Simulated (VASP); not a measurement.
# La3Zn (Pm-3m) in VASP: notebook

La3Zn is run at these levels: PBEsol; tasks: single point.

All numbers are computed with VASP 6.6.1; they aren't measurements. Logs are shortened: lines on timing, memory, paths and dates and some standing lists are left out, and cuts for length are marked.

### 1 The cell of the first run

The structure is cubic, space group Pm-3m (No. 221). The conventional cell has a = 4.792 Å, b = 4.792 Å, c = 4.792 Å, α = 90.00°, β = 90.00°, γ = 90.00°. La (site symmetry 4/mmm) has 8 La at 3.39 Å and 4 Zn at 3.39 Å within 4.5 Å. Zn (site symmetry m-3m) has 12 La at 3.39 Å within 4.5 Å.

### 2 Single point, PBEsol

INCAR

```
PREC = Accurate
ENCUT = 520
EDIFF = 1E-7
ISMEAR = -1
SIGMA = 0.15
LREAL = False
LASPH = True
NELM = 80
ALGO = Normal
ISIF = 2
LWAVE = False
LCHARG = True
GGA = PS
LELF = True
LVHAR = True
NBANDS = 30
```

KPOINTS

```
Automatic mesh
0
Gamma
  5 5 5
```

POSCAR

```
La3Zn
1.0
    4.7923639353      0.0000000000      0.0000000000
    0.0000000000      4.7923639353      0.0000000000
    0.0000000000      0.0000000000      4.7923639353
La Zn
3 1
Direct
    0.0000000000      0.5000000000      0.5000000000
    0.5000000000      0.0000000000      0.5000000000
    0.5000000000      0.5000000000      0.0000000000
    0.0000000000      0.0000000000      0.0000000000
```

Potentials or basis: VASP PAW PBE potentials, release 64 (La, Zn).

Started as:

```
> cat potpaw_PBE.64/La/POTCAR potpaw_PBE.64/Zn/POTCAR > POTCAR
> mpirun -np 1 vasp_std > vasp.out
```

OUTCAR:

```text
PREC = Accurate
   ENCUT = 520
   EDIFF = 1E-7
   ISMEAR = -1
   LREAL = False
   LASPH = True
   NELM = 80
   ISIF = 2
   GGA = PS

 ion  position               nearest neighbor table
   1  0.000  0.500  0.500-   2 3.39   3 3.39   3 3.39   2 3.39   2 3.39   3 3.39   3 3.39   2 3.39

   2  0.500  0.000  0.500-   1 3.39   3 3.39   3 3.39   1 3.39   3 3.39   3 3.39   1 3.39   1 3.39

   3  0.500  0.500  0.000-   1 3.39   2 3.39   1 3.39   2 3.39   2 3.39   2 3.39   1 3.39   1 3.39

   4  0.000  0.000  0.000-

  LATTYP: Found a simple cubic cell.
 ALAT       =     4.7923639353

  Lattice vectors:

 A1 = (   4.7923639353,   0.0000000000,   0.0000000000)
 A2 = (   0.0000000000,   4.7923639353,   0.0000000000)
 A3 = (   0.0000000000,   0.0000000000,   4.7923639353)

Analysis of symmetry for initial positions (statically):
=====================================================================
 Subroutine PRICEL returns:
 Original cell was already a primitive cell.

 Routine SETGRP: Setting up the symmetry group for a
 simple cubic supercell.

 Subroutine GETGRP returns: Found 48 space group operations
 (whereof 48 operations were pure point group operations)
 out of a pool of 48 trial point group operations.

The static configuration has the point symmetry O_h .

Analysis of symmetry for dynamics (positions and initial velocities):
=====================================================================
 Subroutine PRICEL returns:
 Original cell was already a primitive cell.

 Routine SETGRP: Setting up the symmetry group for a
 simple cubic supercell.

 Subroutine GETGRP returns: Found 48 space group operations
 (whereof 48 operations were pure point group operations)
 out of a pool of 48 trial point group operations.

The dynamic configuration has the point symmetry O_h .

 Subroutine INISYM returns: Found 48 space group operations
 (whereof 48 operations are pure point group operations),
 and found     1 'primitive' translations

----------------------------------------------------------------------------------------

                                     Primitive cell

  volume of cell :     110.0650

  direct lattice vectors                    reciprocal lattice vectors
     4.792363935  0.000000000  0.000000000     0.208665288  0.000000000  0.000000000
     0.000000000  4.792363935  0.000000000     0.000000000  0.208665288  0.000000000
     0.000000000  0.000000000  4.792363935     0.000000000  0.000000000  0.208665288

  length of vectors
     4.792363935  4.792363935  4.792363935     0.208665288  0.208665288  0.208665288

  position of ions in fractional coordinates (direct lattice)
     0.000000000  0.500000000  0.500000000
     0.500000000  0.000000000  0.500000000
     0.500000000  0.500000000  0.000000000
     0.000000000  0.000000000  0.000000000

  ion indices of the primitive-cell ions
   primitive index   ion index
                 1           1
                 2           2
                 3           3
                 4           4

----------------------------------------------------------------------------------------

 KPOINTS: Automatic mesh

Automatic generation of k-mesh.
 Grid dimensions read from file:
 generate k-points for:    5    5    5

 Generating k-lattice:

  Cartesian coordinates                     Fractional coordinates (reciprocal lattice)
     0.041733058  0.000000000  0.000000000     0.200000000  0.000000000  0.000000000
     0.000000000  0.041733058  0.000000000     0.000000000  0.200000000  0.000000000
     0.000000000  0.000000000  0.041733058     0.000000000  0.000000000  0.200000000

  Length of vectors
     0.041733058  0.041733058  0.041733058

  Shift w.r.t. Gamma in fractional coordinates (k-lattice)
     0.000000000  0.000000000  0.000000000

 Subroutine IBZKPT returns following result:
 ===========================================

 Found     10 irreducible k-points:

 Following reciprocal coordinates:
            Coordinates               Weight
  0.000000  0.000000  0.000000      1.000000
  0.200000  0.000000  0.000000      6.000000
  0.400000  0.000000  0.000000      6.000000
  0.200000  0.200000  0.000000     12.000000
  0.400000  0.200000  0.000000     24.000000
  0.400000  0.400000  0.000000     12.000000
  0.200000  0.200000  0.200000      8.000000
  0.400000  0.200000  0.200000     24.000000
  0.400000  0.400000  0.200000     24.000000
  0.400000  0.400000  0.400000      8.000000
   k-points           NKPTS =     10   k-points in BZ     NKDIM =     10   number of bands    NBANDS=     30
   number of dos      NEDOS =    301   number of ions     NIONS =      4
   total plane-waves  NPLWV =  46656
   dimension x,y,z NGX =    36 NGY =   36 NGZ =   36
   dimension x,y,z NGXF=    72 NGYF=   72 NGZF=   72
   ions per type =               3   1
   NGX,Y,Z   is equivalent  to a cutoff of  12.49, 12.49, 12.49 a.u.
   NGXF,Y,Z  is equivalent  to a cutoff of  24.98, 24.98, 24.98 a.u.
 SYSTEM =  unknown system
   PREC   = accura    normal or accurate (medium, high low for compatibility)
   ISTART =      0    job   : 0-new  1-cont  2-samecut
   ICHARG =      2    charge: 1-file 2-atom 10-const
   ISPIN  =      1    spin polarized calculation?
   LNONCOLLINEAR =      F non collinear calculations
   LSORBIT =      F    spin-orbit coupling
   LASPH  =      T    aspherical Exc in radial PAW
   ENCUT  =  520.0 eV  38.22 Ry    6.18 a.u.   8.91  8.91  8.91*2*pi/ulx,y,z
   NELM   =     80;   NELMIN=  2; NELMDL= -5     # of ELM steps
   EDIFF  = 0.1E-06   stopping-criterion for ELM
   LREAL  =      F    real-space projection
   EDIFFG = 0.1E-05   stopping-criterion for IOM
   NSW    =      0    number of steps for IOM
   IBRION =     -1    ionic relax: 0-MD 1-quasi-New 2-CG
   NFREE  =      0    steps in history (QN), initial steepest desc. (CG)
   ISIF   =      2    stress and relaxation
   ISYM   =      2    0-nonsym 1-usesym 2-fastsym
   POTIM  = 0.5000    time-step for ionic-motion
   TEBEG  =    0.0;   TEEND  =   0.0 temperature during run
   PSTRESS=    0.0 pullay stress
   NELECT =      45.0000    total number of electrons
   NUPDOWN=      -1.0000    fix difference up-down
   EMIN   =  10.00;   EMAX   =-10.00  energy-range for DOS
   EFERMI =   0.00;   METHOD = LEGACY
   ISMEAR =    -1;   SIGMA  =   0.15  broadening in eV -4-tet -1-fermi 0-gaus
   EFERMI_NEDOS =   21; number of points for ismear=-14 and -15
   IALGO  =     38    algorithm
   IMIX   =      4    mixing-type and parameters
     AMIX     =   0.40;   BMIX     =  1.00
     AMIX_MAG =   1.60;   BMIX_MAG =  1.00
  volume/ion in A,a.u.               =      27.52       185.69
  Fermi-wavevector in a.u.,A,eV,Ry     =   1.215055  2.296121 20.087073  1.476358
  Thomas-Fermi vector in A             =   2.350454
   LORBIT       =      0    0 simple, 1 ext, 2 COOP (PROOUT), +10 PAW based schemes
   GGA     = PS    functional components
   LHFCALC =     F    Hartree Fock is set to
   AEXX    =    0.0000 exact exchange contribution
   IVDW    =     0    specifies the selected vdW correction
   LEPSILON=     F    determine dielectric tensor
   LRPA    =     F    only Hartree local field effects (RPA)
 non-spin polarized calculation
  energy-cutoff  :      520.00
  volume of cell :      110.07
 maximum number of plane-waves:      2986
 NGX is ok and might be reduce to    36
   NGX = 17   NGY = 17   NGZ = 17

 number of electron      45.0000028 magnetization

 Free energy of the ion-electron system (eV)
  ---------------------------------------------------
  ext. energy  EPLUGINS =         0.00000000
  ---------------------------------------------------
  free energy    TOTEN  =       -18.04711250 eV

  energy without entropy =      -17.69272585  energy(sigma->0) =      -17.86991918

 E-fermi :   8.2665     XC(G=0): -10.5393

 val. band max:        8.2463991571   @ k =   0.4000   0.4000   0.2000
 cond. band min:       8.3607219514   @ k =   0.4000   0.4000   0.2000
 fundamental gap:      0.1143227943
 Fermi energy:         8.2665297244

 k-point     1 :       0.0000    0.0000    0.0000
  band No.  band energies     occupation
      1     -24.4311      2.00000
      2     -23.8393      2.00000
      3     -23.8393      2.00000
      4      -8.9355      2.00000
      5      -8.9355      2.00000
      6      -8.9355      2.00000
[... 22 lines left out ...]
     29      10.4772      0.00000
     30      10.4795      0.00000

 k-point     2 :       0.2000    0.0000    0.0000
  band No.  band energies     occupation
      1     -24.3838      2.00000
      2     -23.8913      2.00000
      3     -23.8382      2.00000
      4      -8.8408      2.00000
      5      -8.8408      2.00000
      6      -8.7879      2.00000
[... 22 lines left out ...]
     29      10.2970      0.00000
     30      10.4889      0.00000

 k-point     3 :       0.4000    0.0000    0.0000
  band No.  band energies     occupation
      1     -24.2722      2.00000
      2     -24.0104      2.00000
      3     -23.8363      2.00000
      4      -8.6367      2.00000
      5      -8.6367      2.00000
      6      -8.3704      2.00000
[... 22 lines left out ...]
     29       9.8356      0.00006
     30      10.2952      0.00000

 k-point     4 :       0.2000    0.2000    0.0000
  band No.  band energies     occupation
      1     -24.3395      2.00000
      2     -23.9096      2.00000
      3     -23.8661      2.00000
      4      -8.9236      2.00000
      5      -8.7423      2.00000
      6      -8.5102      2.00000
[... 22 lines left out ...]
     29      10.2155      0.00000
     30      10.2881      0.00000

 k-point     5 :       0.4000    0.2000    0.0000
  band No.  band energies     occupation
      1     -24.2337      2.00000
      2     -24.0097      2.00000
      3     -23.8748      2.00000
      4      -8.7969      2.00000
      5      -8.5240      2.00000
      6      -8.3548      2.00000
[... 22 lines left out ...]
     29      10.1793      0.00001
     30      10.3074      0.00000

 k-point     6 :       0.4000    0.4000    0.0000
  band No.  band energies     occupation
      1     -24.1374      2.00000
      2     -24.0197      2.00000
      3     -23.9601      2.00000
      4      -8.8818      2.00000
      5      -8.6849      2.00000
      6      -8.2419      2.00000
[... 22 lines left out ...]
     29      10.1808      0.00001
     30      10.3334      0.00000

 k-point     7 :       0.2000    0.2000    0.2000
  band No.  band energies     occupation
      1     -24.2989      2.00000
      2     -23.9082      2.00000
      3     -23.9082      2.00000
      4      -9.0677      2.00000
      5      -8.4653      2.00000
      6      -8.4653      2.00000
[... 22 lines left out ...]
     29      10.2186      0.00000
     30      10.2381      0.00000

 k-point     8 :       0.4000    0.2000    0.2000
  band No.  band energies     occupation
      1     -24.2009      2.00000
      2     -24.0089      2.00000
      3     -23.9060      2.00000
      4      -9.0551      2.00000
      5      -8.4301      2.00000
      6      -8.3731      2.00000
[... 22 lines left out ...]
     29      10.2613      0.00000
     30      10.2874      0.00000

 k-point     9 :       0.4000    0.4000    0.2000
  band No.  band energies     occupation
      1     -24.1190      2.00000
      2     -24.0180      2.00000
      3     -23.9750      2.00000
      4      -9.2252      2.00000
      5      -8.6996      2.00000
      6      -8.3827      2.00000
[... 22 lines left out ...]
     29      10.2173      0.00000
     30      10.3067      0.00000

 k-point    10 :       0.4000    0.4000    0.4000
  band No.  band energies     occupation
      1     -24.0731      2.00000
      2     -24.0152      2.00000
      3     -24.0152      2.00000
      4      -9.5423      2.00000
      5      -8.6990      2.00000
      6      -8.6779      2.00000
[... 22 lines left out ...]
     29      10.0562      0.00001
     30      10.3441      0.00000

------------------------ aborting loop because EDIFF is reached ----------------------------------------

  FORCE on cell =-STRESS in cart. coord.  units (eV):
  Direction    XX          YY          ZZ          XY          YZ          ZX
  --------------------------------------------------------------------------------------
  -------------------------------------------------------------------------------------
  Total        1.1995045      1.1995045      1.1995045     -0.0000000     -0.0000000      0.0000000
  in kB       17.4607583     17.4607583     17.4607583     -0.0000000     -0.0000000      0.0000000
  external PRESSURE =      17.4607583 kB  Pullay stress =       0.0000000 kB

 VOLUME and BASIS-vectors are now :
 -----------------------------------------------------------------------------
  energy-cutoff  :      520.00
  volume of cell :      110.07
      direct lattice vectors                 reciprocal lattice vectors
     4.792363935  0.000000000  0.000000000     0.208665288  0.000000000  0.000000000
     0.000000000  4.792363935  0.000000000     0.000000000  0.208665288  0.000000000
     0.000000000  0.000000000  4.792363935     0.000000000  0.000000000  0.208665288

 POSITION                                       TOTAL-FORCE (eV/Angst)
 -----------------------------------------------------------------------------------
      0.00000      2.39618      2.39618         0.000000      0.000000      0.000000
      2.39618      0.00000      2.39618         0.000000      0.000000      0.000000
      2.39618      2.39618      0.00000         0.000000      0.000000      0.000000
      0.00000      0.00000      0.00000         0.000000      0.000000      0.000000
 -----------------------------------------------------------------------------------
    total drift:                                0.000000      0.000000      0.000000

  FREE ENERGIE OF THE ION-ELECTRON SYSTEM (eV)
  ---------------------------------------------------
  free  energy   TOTEN  =       -18.0471125037 eV

  energy  without entropy=      -17.6927258473  energy(sigma->0) =      -17.86991918
```

Run time: 58 s. Hardware: 1 thread of Intel Xeon Platinum 8559C (Emerald Rapids), shared host; peak memory 0.22 GiB.

Results:

```
Free energy            : -18.0471 eV
Pressure               : 1.7 GPa
Band gap on the k mesh : zero (an odd number of electrons rules out a gap without spin polarisation)
```

Levels at points of the mesh, in eV from the Fermi level:
| k point | band 19 | band 20 | band 21 | band 22 | band 23 | band 24 | band 25 | band 26 | band 27 | band 28 |
| --- | --- | --- | --- | --- | --- | --- | --- | --- | --- | --- |
| (0.00, 0.00, 0.00) | -2.94 | -1.07 | -1.07 | -1.07 | -0.92 | -0.92 | 1.46 | 1.46 | 1.46 | 1.67 |

Caveat: the PAW data sets were made with another functional, which shifts forces and pressure a little; spin-orbit coupling is left out, which moves the levels of the heavy elements.

### 3 Single point, PBEsol

This run uses another cell than the first one, of 28.28 Å³/atom.

INCAR

```
PREC = Accurate ; ENCUT = 520
EDIFF = 1E-7 ; ISMEAR = -1
SIGMA = 0.15 ; LREAL = F
LASPH = T ; NELM = 100
ALGO = Normal ; ISIF = 2
LWAVE = F ; LCHARG = T
GGA = PS ; LELF = T
LVHAR = T ; NBANDS = 30
```

KPOINTS

```
regular mesh
0
Gamma
  5 5 5
```

POSCAR

```
La3Zn
1.0
    4.8363330329      0.0000000000      0.0000000000
    0.0000000000      4.8363330329      0.0000000000
    0.0000000000      0.0000000000      4.8363330329
La Zn
3 1
Direct
    0.0000000000      0.5000000000      0.5000000000
    0.5000000000      0.0000000000      0.5000000000
    0.5000000000      0.5000000000      0.0000000000
    0.0000000000      0.0000000000      0.0000000000
```

Potentials or basis: VASP PAW PBE potentials, release 64 (La, Zn).

Started as:

```
> cat potpaw_PBE.64/La/POTCAR potpaw_PBE.64/Zn/POTCAR > POTCAR
> mpirun -np 1 vasp_std > vasp.out
```

Wall time 66 s (1 thread of Intel Xeon Platinum 8559C (Emerald Rapids), shared host); peak memory 0.22 GiB.

Results (log left out):

```
Free energy            : -18.0689 eV
Pressure               : 0.5 GPa
Band gap on the k mesh : zero (an odd number of electrons rules out a gap without spin polarisation)
```

Levels at points of the mesh, in eV from the Fermi level:
| k point | band 19 | band 20 | band 21 | band 22 | band 23 | band 24 | band 25 | band 26 | band 27 | band 28 |
| --- | --- | --- | --- | --- | --- | --- | --- | --- | --- | --- |
| (0.00, 0.00, 0.00) | -2.89 | -1.01 | -1.01 | -1.01 | -0.89 | -0.89 | 1.43 | 1.43 | 1.43 | 1.65 |

Caveat: the PAW data sets were made with another functional, which shifts forces and pressure a little; spin-orbit coupling is left out, which moves the levels of the heavy elements.
